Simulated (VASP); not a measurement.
Here is a VASP 6.6.1 calculation.

run.py

```python
from ase import Atoms
from ase.calculators.vasp import Vasp
from ase.dft.bandgap import bandgap

atoms = Atoms(
    ['Cs', 'Cs', 'Pd', 'F', 'F', 'F', 'F', 'F', 'F'],
    cell=[[0.0, 4.5, 4.5], [4.5, 0.0, 4.5], [4.5, 4.5, 0.0]],
    scaled_positions=[[0.75, 0.75, 0.75], [0.25, 0.25, 0.25], [0.0, 0.0, 0.0], [0.79, 0.79, 0.21], [0.21, 0.21, 0.79], [0.79, 0.21, 0.79], [0.21, 0.79, 0.79], [0.21, 0.79, 0.21], [0.79, 0.21, 0.21]],
    pbc=True,
)
calc = Vasp(
    directory='calc',
    xc='pbe',
    pp='PBE',
    setups='materialsproject',
    prec='Accurate',
    encut=520,
    ediff=1e-06,
    ismear=0,
    sigma=0.05,
    lreal=False,
    lasph=True,
    nelm=60,
    algo='Fast',
    isif=2,
    lwave=False,
    lcharg=False,
    kpts=[5, 5, 5],
    gamma=True,
    nbands=45,
)
atoms.calc = calc

print('energy (eV):', atoms.get_potential_energy())
print('free energy (eV):', atoms.get_potential_energy(force_consistent=True))
print('forces (eV/A):')
print(atoms.get_forces())
print('stress (eV/A^3, Voigt):', atoms.get_stress())
print('Fermi level (eV):', calc.get_fermi_level())
gap, top, bottom = bandgap(calc)
print('band gap (eV):', gap, 'from (spin, k, band)', top, 'to', bottom)
```

Potentials or basis: VASP PAW PBE potentials, release 64 (Cs_sv, Pd, F).

Command:

```console
$ python run.py
```

Q: Predict the band gap on the k mesh.

A: 2.57 eV, indirect (least direct gap 2.62 eV).

Q: Predict the pressure.

A: 4.9 GPa.

Q: What does it give for the largest force?

A: 1.150 eV/Å.

Forces in eV/Å, atoms in the order of the input:
```
Cs   0.000  0.000  0.000
Cs   0.000  0.000  0.000
Pd   0.000  0.000  0.000
F    0.000  0.000 -1.150
F    0.000  0.000  1.150
F    0.000 -1.150  0.000
F   -1.150  0.000  0.000
F    0.000  1.150  0.000
F    1.150  0.000  0.000
```

Caveat: spin-orbit coupling is left out, which moves the levels of the heavy elements; an odd mesh through Γ misses points on the zone boundary, where band edges often lie; forces of over 1 eV/Å show positions far from the minimum, so gaps and moduli don't describe the material at rest. Expect the measured gap to be larger: semilocal functionals such as PBE lack the derivative discontinuity.

The PBE single point behind this (9 atoms in its input) needed 99 s (wall time) on one MPI rank of Intel Xeon Platinum 8375C (Ice Lake). The host was shared, so the time is rough.
